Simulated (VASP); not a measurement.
# YCu (Pm-3m) in VASP: notebook, part 2 of 2

VASP 6.6.1. Earlier steps stand in the parts before.

## 3. Single point, PBE+U

File INCAR:

```
SYSTEM = YCu
  PREC = Accurate
  ENCUT = 520
  EDIFF = 1E-7
  ISMEAR = 0
  SIGMA = 0.1
  LREAL = .FALSE.
  LASPH = .TRUE.
  NELM = 150
  ALGO = Normal
  ISIF = 2
  LWAVE = .FALSE.
  LCHARG = .FALSE.
  LMAXMIX = 4
  LDAU = .TRUE.
  LDAUTYPE = 2
  LDAUL = -1 2
  LDAUU = 0 3.4
  LDAUJ = 0 0
  LDAUPRINT = 1
  GGA = PE
  NBANDS = 18
```

File KPOINTS:

```
Automatic mesh
0
G
  2 2 2
  0 0 0
```

File POSCAR:

```
YCu
1.0
    3.4581153900      0.0000000000      0.0000000000
    0.0000000000      3.4581153900      0.0000000000
    0.0000000000      0.0000000000      3.4581153900
Y Cu
1 1
Direct
    0.0000000000      0.0000000000      0.0000000000
    0.5000000000      0.5000000000      0.5000000000
```

Potentials or basis: VASP PAW PBE potentials, release 64 (Y_sv, Cu).

Run with:

```bash
$ cat potpaw_PBE.64/Y_sv/POTCAR potpaw_PBE.64/Cu/POTCAR > POTCAR
$ mpirun -np 1 vasp_std > vasp.out
```

OUTCAR:

```text
SYSTEM = YCu
   PREC = Accurate
   ENCUT = 520
   EDIFF = 1E-7
   ISMEAR = 0
   LREAL = .FALSE.
   LASPH = .TRUE.
   NELM = 150
   ISIF = 2
   GGA = PE

 ion  position               nearest neighbor table
   1  0.000  0.000  0.000-   2 2.99   2 2.99   2 2.99   2 2.99   2 2.99   2 2.99   2 2.99   2 2.99

   2  0.500  0.500  0.500-   1 2.99   1 2.99   1 2.99   1 2.99   1 2.99   1 2.99   1 2.99   1 2.99

  LATTYP: Found a simple cubic cell.
 ALAT       =     3.4581153900

  Lattice vectors:

 A1 = (   3.4581153900,   0.0000000000,   0.0000000000)
 A2 = (   0.0000000000,   3.4581153900,   0.0000000000)
 A3 = (   0.0000000000,   0.0000000000,   3.4581153900)

Analysis of symmetry for initial positions (statically):
=====================================================================
 Subroutine PRICEL returns:
 Original cell was already a primitive cell.

 Routine SETGRP: Setting up the symmetry group for a
 simple cubic supercell.

 Subroutine GETGRP returns: Found 48 space group operations
 (whereof 48 operations were pure point group operations)
 out of a pool of 48 trial point group operations.

The static configuration has the point symmetry O_h .
[... 176 lines left out ...]

  energy without entropy =       -9.47897741  energy(sigma->0) =       -9.49773337

 E-fermi :   5.3072     XC(G=0): -10.6428

 val. band max:        5.3028077591   @ k =   0.5000   0.0000   0.0000
 cond. band min:       5.4639311563   @ k =   0.5000   0.5000   0.0000
 fundamental gap:      0.1611233972
 Fermi energy:         5.3072349211

 k-point     1 :       0.0000    0.0000    0.0000
  band No.  band energies     occupation
      1     -37.4662      2.00000
      2     -17.3013      2.00000
      3     -17.3013      2.00000
      4     -17.3013      2.00000
      5      -1.6840      2.00000
      6       0.5300      2.00000
[... 61 lines left out ...]
      5       1.0468      2.00000
      6       1.0468      2.00000
[... 10 lines left out ...]
     17      11.2924      0.00000
     18      11.2924      0.00000

------------------------ aborting loop because EDIFF is reached ----------------------------------------

  FORCE on cell =-STRESS in cart. coord.  units (eV):
  Direction    XX          YY          ZZ          XY          YZ          ZX
  --------------------------------------------------------------------------------------
  -------------------------------------------------------------------------------------
  Total       -0.9032532     -0.9032532     -0.9032532     -0.0000000     -0.0000000      0.0000000
  in kB      -34.9946493    -34.9946493    -34.9946493     -0.0000000     -0.0000000      0.0000000
  external PRESSURE =     -34.9946493 kB  Pullay stress =       0.0000000 kB

 VOLUME and BASIS-vectors are now :
 -----------------------------------------------------------------------------
  energy-cutoff  :      520.00
  volume of cell :       41.35
      direct lattice vectors                 reciprocal lattice vectors
     3.458115390  0.000000000  0.000000000     0.289174850  0.000000000  0.000000000
     0.000000000  3.458115390  0.000000000     0.000000000  0.289174850  0.000000000
     0.000000000  0.000000000  3.458115390     0.000000000  0.000000000  0.289174850

 POSITION                                       TOTAL-FORCE (eV/Angst)
 -----------------------------------------------------------------------------------
      0.00000      0.00000      0.00000         0.000000      0.000000      0.000000
      1.72906      1.72906      1.72906         0.000000      0.000000      0.000000
 -----------------------------------------------------------------------------------
    total drift:                                0.000000      0.000000      0.000000

  FREE ENERGIE OF THE ION-ELECTRON SYSTEM (eV)
  ---------------------------------------------------
  free  energy   TOTEN  =        -9.5164893267 eV

  energy  without entropy=       -9.4789774138  energy(sigma->0) =       -9.49773337
```

OSZICAR:

```text
N       E                     dE             d eps       ncg     rms          rms(c)
DAV:   1     0.124491310790E+03    0.12449E+03   -0.11169E+04   144   0.154E+03
DAV:   2    -0.404155798935E+01   -0.12853E+03   -0.12421E+03   154   0.321E+02
DAV:   3    -0.998947907462E+01   -0.59479E+01   -0.58548E+01   180   0.699E+01
DAV:   4    -0.101672512064E+02   -0.17777E+00   -0.17735E+00   230   0.928E+00
DAV:   5    -0.101687339743E+02   -0.14828E-02   -0.14826E-02   164   0.831E-01    0.356E+01
DAV:   6    -0.972504326933E+01    0.44369E+00   -0.42562E+00   152   0.381E+01    0.696E+00
DAV:   7    -0.972391229865E+01    0.11310E-02   -0.26314E+00   154   0.303E+01    0.507E+00
DAV:   8    -0.951254934242E+01    0.21136E+00   -0.62422E-01   152   0.155E+01    0.192E+00
DAV:   9    -0.951910665248E+01   -0.65573E-02   -0.46384E-02   190   0.342E+00    0.588E-01
DAV:  10    -0.951647875780E+01    0.26279E-02   -0.11461E-02   158   0.207E+00    0.130E-01
DAV:  11    -0.951652225396E+01   -0.43496E-04   -0.53528E-04   184   0.158E-01    0.149E-01
DAV:  12    -0.951649013020E+01    0.32124E-04   -0.11666E-04   160   0.200E-01    0.292E-02
DAV:  13    -0.951648970069E+01    0.42952E-06   -0.75359E-06   238   0.297E-02    0.885E-03
DAV:  14    -0.951648941521E+01    0.28548E-06   -0.60448E-07   192   0.114E-02    0.537E-03
DAV:  15    -0.951648932668E+01    0.88530E-07   -0.86823E-08    78   0.465E-03
   1 F= -.95164893E+01 E0= -.94977334E+01  d E =-.375119E-01
```

Wall time 7.4 s (1 thread of Intel Xeon Platinum 8375C at 2.90GHz (Ice Lake), shared host); peak memory 0.16 GiB.

Results:

| Item | Value |
| --- | --- |
| Free energy | -9.5165 eV |
| Pressure | -3.5 GPa |
| Band gap on the k mesh | none (metal or under the smearing width) |

Eigenvalues of the final occupation matrices:
| site | spin | trace | eigenvalues |
| --- | --- | --- | --- |
| site 2 d | 1 | 4.66 | 0.92 0.92 0.92 0.95 0.95 |
| site 2 d | 2 | 4.66 | 0.92 0.92 0.92 0.95 0.95 |

Caveat: the k mesh is coarse (spacing up to 0.91 Å⁻¹), so the values aren't converged; U without spin polarisation on a metal has little footing; the U is typed as a test and isn't derived for this compound.

## 4. Single point, PBE

File INCAR:

```
PREC = Accurate
ENCUT = 520
EDIFF = 1E-7
ISMEAR = 0
SIGMA = 0.1
LREAL = F
LASPH = T
NELM = 100
ALGO = Normal
ISIF = 2
LWAVE = F
LCHARG = F
GGA = PE
NBANDS = 18
ISYM = 0
```

File KPOINTS:

```
Automatic mesh
0
Gamma
  2 2 2
  0 0 0.5
```

POSCAR is that of step 3.

Run with:

```bash
$ cat potpaw_PBE.64/Y_sv/POTCAR potpaw_PBE.64/Cu/POTCAR > POTCAR
$ mpirun -np 1 vasp_std > vasp.out
```

Wall time 13 s (1 thread of Intel Xeon Platinum 8375C at 2.90GHz (Ice Lake), shared host); peak memory 0.17 GiB.

Results (log left out):

```yaml
Free_energy: -11.0668 eV
Pressure: -0.5 GPa
Band_gap_on_the_k_mesh: none (metal or under the smearing width)
```

Levels at points of the mesh, in eV from the Fermi level:
| k point | band 9 | band 10 | band 11 | band 12 | band 13 | band 14 |
| --- | --- | --- | --- | --- | --- | --- |
| (0.00, 0.00, 0.25) | -2.57 | -2.51 | 0.40 | 0.74 | 3.06 | 3.06 |

Caveat: the k mesh is coarse (spacing up to 0.91 Å⁻¹), so the values aren't converged.

## 5. Single point, LDA

This run uses another cell than the first one, of 14.80 Å³/atom, 0.716 times its volume.

File INCAR:

```
SYSTEM = YCu
PREC = Accurate
ENCUT = 520
EDIFF = 1E-6
ISMEAR = 0
SIGMA = 0.1
LREAL = .FALSE.
LASPH = .TRUE.
NELM = 100
ALGO = Normal
ISIF = 2
LWAVE = .FALSE.
LCHARG = .FALSE.
GGA = CA
NBANDS = 18
```

File KPOINTS:

```
regular mesh
0
G
  4 4 4
  0 0 0
```

File POSCAR:

```
YCu
1.0
    3.0936925734      0.0000000000      0.0000000000
    0.0000000000      3.0936925734      0.0000000000
    0.0000000000      0.0000000000      3.0936925734
Y Cu
1 1
Direct
    0.0000000000      0.0000000000      0.0000000000
    0.5000000000      0.5000000000      0.5000000000
```

Potentials or basis: VASP PAW LDA potentials, release 64 (Y_sv, Cu).

Run with:

```bash
$ cat potpaw_LDA.64/Y_sv/POTCAR potpaw_LDA.64/Cu/POTCAR > POTCAR
$ mpirun -np 1 vasp_std > vasp.out
```

Run time: 4.8 s. Hardware: 1 thread of Intel Xeon Platinum 8375C at 2.90GHz (Ice Lake), shared host; peak memory 0.14 GiB.

The run converged. Its results:

| Item | Value |
| --- | --- |
| Free energy | -11.3139 eV |
| Pressure | 36.0 GPa |
| Band gap on the k mesh | none (metal or under the smearing width) |

Levels at points of the mesh, in eV from the Fermi level:
| k point | band 7 | band 8 | band 9 | band 10 | band 11 | band 12 | band 13 | band 14 | band 15 | band 16 |
| --- | --- | --- | --- | --- | --- | --- | --- | --- | --- | --- |
| (0.00, 0.00, 0.00) | -5.26 | -3.94 | -3.94 | -3.94 | 0.40 | 0.40 | 6.58 | 6.58 | 6.58 | 7.93 |
| (0.50, 0.00, 0.00) | -3.94 | -3.94 | -3.81 | -3.59 | -1.92 | -0.10 | 1.95 | 1.95 | 6.46 | 8.87 |
| (0.50, 0.50, 0.00) | -4.43 | -4.43 | -3.47 | -2.63 | 1.32 | 1.56 | 1.56 | 4.52 | 4.52 | 8.54 |
| (0.50, 0.50, 0.50) | -4.07 | -3.45 | -3.45 | -2.81 | -2.81 | -2.81 | 2.55 | 8.82 | 8.82 | 9.59 |

Caveat: the k mesh is coarse (spacing up to 0.51 Å⁻¹), so the values aren't converged; the pressure on the cell as given is tens of GPa.

## 6. Summary

| level | potentials or basis | U | cell | k mesh | gap on the mesh (eV) | pressure (GPa) |
| --- | --- | --- | --- | --- | --- | --- |
| PBE | VASP PAW PBE potentials, release 64 (Y_sv, Cu) | - | Pm-3m, 20.68 Å³/atom | 4 × 4 × 4 | none | 0.6 |
| PBE+U | VASP PAW PBE potentials, release 64 (Y_sv, Cu) | Cu d U = 3.4 eV | Pm-3m, 20.68 Å³/atom | 2 × 2 × 2 | none | -3.5 |
| PBE | VASP PAW PBE potentials, release 64 (Y_sv, Cu) | - | Pm-3m, 20.68 Å³/atom | 2 × 2 × 2, shifted | none | -0.5 |
| LDA | VASP PAW LDA potentials, release 64 (Y_sv, Cu) | - | Pm-3m, 14.8 Å³/atom | 4 × 4 × 4 | none | 36.0 |

Alike in all rows: task single point; no spin polarisation; cutoff (eV) 520; smearing gaussian 0.1 eV; the mesh is coarse, so values aren't converged.

Caveats: all runs use coarse meshes; U without spin polarisation on a metal has little footing (some runs); the U is typed as a test and isn't derived for this compound (some runs); the pressure on the cell as given is tens of GPa (some runs).

Absolute energies hang on the potentials; compare differences alone.
